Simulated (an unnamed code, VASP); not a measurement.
# Cross-check of CdHgSeO between VASP and the unnamed code, part 2 of 2

Wanted: the spread between two codes on one cell, functional and k mesh. The cell is invented: As first built, before any earlier steps moved the atoms: it takes the CdHgSe2 structure with some of its atoms replaced by other elements, volume scaled by an estimate. It may not be a known or stable phase. The cell comes out of the VASP series on this material, whose earlier steps may have relaxed, scaled or displaced it; both programs get it as it stands.

VASP 6.6.1 and the unnamed code.

So far. Step 2 (VASP: band structure, PBEsol with D4): The run ends at a pressure of -0.03 GPa, with forces up to 0.0035 eV/Å.

**3. The unnamed code: band structure, PBEsol with D4**

Level of this step: the unnamed code beside VASP: Kohn-Sham DFT, plane waves, PBEsol with D4 (unnamed code).

The unnamed code runs on its default PAW (the set named soft_2) files.

The same cell, functional, mesh and smearing now go to the unnamed code, which takes its cutoff from its data sets.

The input, input.yaml:

```yaml
crystal:
  lattice:
    - [1.9676852509, 1.1360435368, 6.5588972915]
    - [-1.9676852509, 1.1360435368, 6.5588972915]
    - [0.0, -2.2720870734, 6.5588972915]
  atoms:
    - { symbol: Hg, position: [0.0118988369, 0.0118988369, 0.0118988369] }
    - { symbol: Cd, position: [0.4842551277, 0.4842551277, 0.4842551277] }
    - { symbol: Se, position: [0.8788959588, 0.8788959588, 0.8788959588] }
    - { symbol: O, position: [0.3749500766, 0.3749500766, 0.3749500766] }
hamiltonian:
  xc: pbesol
  pseudopotentials: { kind: paw }
  dispersion: d4
kpoints:
  mp_grid: { grid: [6, 6, 6] }
  band_path:
    path:
      - [0.0, 0.0, 0.0]
      - [0.13333, 0.0, 0.0]
      - [0.3, 0.0, 0.0]
      - [0.46667, 0.0, 0.0]
      - [0.5, 0.03733, -0.03733]
      - [0.5, 0.09956, -0.09956]
      - [0.5, 0.16178, -0.16178]
      - [0.77156, 0.5, 0.22844]
      - [0.66711, 0.5, 0.33289]
      - [0.56267, 0.5, 0.43733]
      - [0.46667, 0.46667, 0.46667]
      - [0.3, 0.3, 0.3]
      - [0.13333, 0.13333, 0.13333]
      - [0.0, 0.0, 0.0]
      - [0.11444, 0.0, -0.11444]
      - [0.206, 0.0, -0.206]
      - [0.32044, 0.0, -0.32044]
      - [0.62533, 0.37467, 0.0]
      - [0.57311, 0.42689, 0.0]
      - [0.52089, 0.47911, 0.0]
      - [0.52089, 0.52089, 0.02489]
      - [0.57311, 0.57311, 0.08711]
      - [0.62533, 0.62533, 0.14933]
      - [0.64622, 0.64622, 0.20756]
      - [0.594, 0.594, 0.312]
      - [0.54178, 0.54178, 0.41644]
      - [0.5, 0.0, 0.0]
      - [0.60444, 0.11444, 0.11444]
      - [0.70889, 0.22889, 0.22889]
      - [0.81333, 0.34333, 0.34333]
    npoints: 1
scf:
  occupations: { method: fermi_dirac, width: 0.05 }
  n_extra_bands: 8
output:
  forces: true
  stress: true
  eigenvalues: true
```

Launch:

```bash
dft run input.yaml --threads 2 --pin off --max-ram 4608MiB --backend cpu --events-out ev --progress --plain --runs-dir out
```

Numbers of over 12 decimals in the logs are rounded to 6 here.

Log:

```text
basis.fft_grid_basis auto: the FFT boxes are laid along the combinations [[1, 0, -1], [0, 1, -1], [0, 0, 1]] of the cell's own vectors, 3.935, 3.935 and 6.941 Å long. The dense box has 27×27×48 points. Along the cell's own vectors, as sized, it would have 48×48×48, 3.16 times as many. Of the 6 symmetry operations that the crystal satisfies within crystal.symmetry.tolerance (time reversal apart; of a slab, those that  [...]
scf.n_extra_bands = 8 over 31 filled bands (N_el = 62.0): the run solves 39 bands
Engine: dft, aarch64-unknown-linux-gnu
Pseudopotentials: kind: paw
Pseudopotential: Hg, paw, valence charge 20, recommended cutoff 420 eV (normal), Hg.paw
Pseudopotential: Cd, paw, valence charge 20, recommended cutoff 420 eV (normal), Cd.paw
Pseudopotential: Se, paw, valence charge 16, recommended cutoff 420 eV (normal), Se.paw
Pseudopotential: O, paw, valence charge 6, recommended cutoff 420 eV (normal), O.paw
Functional definition: PBEsol
  exchange = pbesol_x
  correlation = pbesol_c
Crystal: 4 atoms, lattice volume = 87.970 Å³
Basis set: ecut = 420 eV, 1737 PW (Γ), FFT grids on a1−a3, a2−a3, a3, exchange–correlation on 54×54×96 points (8 copies of the dense FFT grid, shifted against one another)
Bands: 39, of which v1, the nominal top of the filled ones, is band 31 counted from 1 (30 counted from 0)
Symmetry: 6 space group operations
Space group: R3m (ITA 160), of the structure as read, at distance tolerance 4.4e-5 Å
k-points: 32 of 216 (time reversal used)
Non-local potential: Hg, projectors of the file, l = 0: 3, l = 1: 2, l = 2: 2, l = 3: 1
Non-local potential: Cd, projectors of the file, l = 0: 3, l = 1: 2, l = 2: 2, l = 3: 1
Non-local potential: Se, projectors of the file, l = 0: 2, l = 1: 2, l = 2: 3, l = 3: 1
Non-local potential: O, projectors of the file, l = 0: 2, l = 1: 2, l = 2: 1
PAW form: soft (Blöchl's): semilocal exchange-correlation on the pseudo side does not see the compensation charge
PAW frozen core: Hg, regenerated for the run's functional, and the local potential with it (the file was generated under x = pbe(κ = 0.804, μ = 0.219515), c = pbe(β = 0.066725))
PAW frozen core: Cd, regenerated for the run's functional, and the local potential with it (the file was generated under x = pbe(κ = 0.804, μ = 0.219515), c = pbe(β = 0.066725))
PAW frozen core: Se, regenerated for the run's functional, and the local potential with it (the file was generated under x = pbe(κ = 0.804, μ = 0.219515), c = pbe(β = 0.066725))
PAW frozen core: O, regenerated for the run's functional, and the local potential with it (the file was generated under x = pbe(κ = 0.804, μ = 0.219515), c = pbe(β = 0.066725))
PAW one-centre angular grid: Hg, 590 points (default); XC on 64 Gauss nodes
PAW one-centre angular grid: Cd, 590 points (default); XC on 64 Gauss nodes
PAW one-centre angular grid: Se, 590 points (default); XC on 64 Gauss nodes
PAW one-centre angular grid: O, 110 points (default); XC on 64 Gauss nodes
Initial density: superposition of atomic densities (neutral atoms: chi_scale 0, normalization atom), corrected by the library's trained network
Initial wavefunctions: pseudopotential atomic-orbital guess
Functional: x = pbesol(κ = 0.804, μ = 0.123457), c = pbesol(β = 0.046)
SCF iter   1: F=—  HF=-27836.698756 eV  |F-HF|=—  |Δ(HF+E_count)|=         —  Δρ=1.06e-2  dr2=9.68e-2  ethr=1.77e-3  ⟨swp⟩=5.7  Hψ=4677  notcnv=0  defer=9
preconditioner: auto → LDOS  [metal: Δε(μ)=0.015 eV  Ē_g=12.420 eV  σ=0.050 eV  W_gap=0.07  n_scr=28 (ndim 8)  ℏωp=23.8 eV  f_vac=0.142  D(μ)=1.06/eV (n_scr^D=2)  β→1.0]
SCF iter   2: F=—  HF=-27836.692723 eV  |F-HF|=—  |Δ(HF+E_count)|=   6.03e-3  Δρ=8.48e-3  dr2=5.00e-2  ethr=1.56e-4  ⟨swp⟩=2.0  Hψ=2266  notcnv=0  defer=70
SCF iter   3: F=—  HF=-27836.680691 eV  |F-HF|=—  |Δ(HF+E_count)|=   1.20e-2  Δρ=7.87e-4  dr2=6.26e-4  ethr=8.06e-5  ⟨swp⟩=2.0  Hψ=1939  notcnv=0  defer=70
SCF iter   4: F=—  HF=-27836.680432 eV  |F-HF|=—  |Δ(HF+E_count)|=   2.59e-4  Δρ=1.96e-4  dr2=3.88e-5  ethr=1.01e-6  ⟨swp⟩=2.0  Hψ=2108  notcnv=0  defer=70
SCF iter   5: F=—  HF=-27836.680464 eV  |F-HF|=—  |Δ(HF+E_count)|=   3.14e-5  Δρ=5.66e-5  dr2=3.71e-6  ethr=6.25e-8  ⟨swp⟩=2.0  Hψ=1918  notcnv=0  defer=70
SCF iter   6: F=—  HF=-27836.680464 eV  |F-HF|=—  |Δ(HF+E_count)|=   1.41e-7  Δρ=1.81e-5  dr2=5.15e-7  ethr=5.98e-9  ⟨swp⟩=2.2  Hψ=1678  notcnv=0  defer=70
SCF iter   7: F=-27836.680464 eV  HF=-27836.680464 eV  |F-HF|=3.17e-8  |Δ(HF+E_count)|=   1.03e-8  Δρ=5.35e-6  dr2=4.85e-8  ethr=1.61e-10  ⟨swp⟩=8.6  Hψ=5541  notcnv=0
SCF 1 converged in 7 iterations: F = -27836.680464 eV  dr2 = 4.85e-8
  greatest PAW one-centre occupation: 1.000 electrons in one spin orbital (limit 2), on the Cd atom at site 1 (counted from 0), in its partial waves of l = 0
NSCF: frozen V_eff on 30 k-points
SCF converged after 7 iterations
Free energy (F): -27836.680464 eV
Harris-Foulkes:  -27836.680464 eV  (|F-HF|=3.17e-8)
Internal energy: -27836.671985 eV  (E = F + TS)
E sigma→0 (E₀):  -27836.676224 eV
Entropy (-TS):   -0.008479 eV (-2.120 meV/atom)
Fermi energy:    9.033575 eV
--- Per-component energies (eV) ---
  E_band       = -1319.943222
  E_kinetic    = 1397.960121
  E_local      = -9408.383722  (includes V_loc(G=0)·N_el)
  E_nonlocal   = -429.120657
  E_hartree    = 4295.025974
  E_xc         = -568.378644
  E_vxc        = -671.387202  (∫ρ·V_xc dr)
  E_paw        = -15833.846965  (= ΣΔE_a)
  E_vpaw       = -799.067959  (= ΣTr[D̂ρ^β])
  E_aug_tail   = 0.002742  (compensation charges beyond the density's cutoff)
  E_ewald      = -7290.949399
  E_disp       = -0.695786  (pairwise vdW)
  E_core_change = 1.714349  (= ΣΔE_core)
  E_smearing   = -0.008479  (= −TS)
  E_closure    = -0.000000  (closes the sum)
  Σ components = -27836.680464   (vs F -27836.680464, Δ=0.00e0)
--- Forces (eV/Å), atoms counted from 1 ---
  atom   1  Hg     0.00000000    -0.00000000    -0.00087195
  atom   2  Cd     0.00000000    -0.00000000    -0.05963123
  atom   3  Se    -0.00000000    -0.00000000    -0.00881555
  atom   4  O      0.00000000     0.00000000     0.06916147
  max |Σ_I F_I| component: 1.57e-4 eV/Å
--- Stress (GPa, compression-positive) ---
       -0.554716       0.000000       0.000000
        0.000000      -0.554716      -0.000000
        0.000000      -0.000000      -0.846800
  P = ⅓ Tr σ = -0.6521 GPa (-6.521 kbar)
--- Band table (eV; the first three rows and the last of 32) ---
  k-point 0: bands = [... 27 lower, 7.7220, 7.7220, 8.2646, 9.1160, 9.1160, 12.3083, 15.4011, 16.3355, ... 4 higher]
  k-point 1: bands = [... 27 lower, 7.4112, 7.5169, 8.0618, 8.8130, 9.0723, 13.3040, 14.9089, 15.6998, ... 4 higher]
  k-point 2: bands = [... 27 lower, 6.1216, 7.0836, 7.4875, 8.2633, 10.2982, 13.3024, 13.8760, 14.6899, ... 4 higher]
  k-point 31: bands = [... 27 lower, 7.8236, 7.8236, 9.0173, 9.0173, 9.5120, 11.3155, 13.9331, 16.3815, ... 4 higher]
```

Elapsed: 8.3 s, on 2 threads of Arm Neoverse V1, shared host; peak memory 0.41 GiB.

**4. Comparison**

Known differences besides the PAW data sets themselves: the data sets hold 62 valence electrons in the unnamed code (default PAW (the set named soft_2) files) and 36 in VASP; the cutoff is 420 eV in the unnamed code and 520 eV in VASP; the unnamed code makes its cores anew for this functional, VASP keeps those of its PBE data sets; VASP leaves aspherical gradient terms in its spheres out (LASPH is not set), the unnamed code keeps them. Total energies have different zeros and are not compared.

The two programs side by side:

```tsv
quantity	unnamed code	VASP	difference
pressure (GPa)	-0.65	-0.03	-0.62
```

At this near-relaxed geometry the largest component of a force difference is 73 meV/Å. Levels from 3 eV below to 2 eV above the Fermi level differ by 5 meV r.m.s. and 14 meV at most; each VASP level is matched to the nearest of the unnamed code, which flatters the figure a little. The unnamed code's pressure holds a Pulay correction of 0.17 GPa; VASP's holds none.

**5. Looking for the cause**

The difference is large enough to ask for its cause, so further runs change the set-up of one program at a time, as the table lists.

```tsv
run	r.m.s. force difference (meV/Å)
as above	28
cores kept as stored, as VASP does, whose cores stay as stored	28
The unnamed code's larger PAW set (cutoff 1000 eV)	27
norm-conserving potentials (cutoff 1388 eV)	26
```

Wall times of the further runs, in the table's order: the unnamed code 9.4 s, the unnamed code 32 s and the unnamed code 51 s, on 2 threads of Arm Neoverse V1, shared host.

**6. What came out**

```yaml
r_m_s_force_difference_band_structure_pbesol_with_d4: 28 meV/Å
difference_in_pressure_band_structure_pbesol_with_d4: -0.62 GPa
```

In words: The r.m.s. force difference is 28 meV/Å (band structure, PBEsol with D4), beyond the 12 meV/Å picked in this series as the mark of a large difference. For band structure, PBEsol with D4: no further run halves the r.m.s. force difference; only the unnamed code's side was varied, and the unnamed code's runs with other potentials lie closer to each other than to VASP, which for this quantity points to VASP's side; this was not tested here. Differences of this kind measure data sets and numerical settings, not the functional's error against experiment.

[Lines on the potential files, build, host, timing and source positions are cut from VASP's logs without a mark.]

[Logs are printed without paths, hosts, clocks, repeated set-up lines and the standing remarks that a program may print on its own settings, such as how far it seeks lower states.]

[Hosts, paths, dates, database ids (printed as entryN), source tags and the programs' standing remarks are cut or masked in the printed files.]
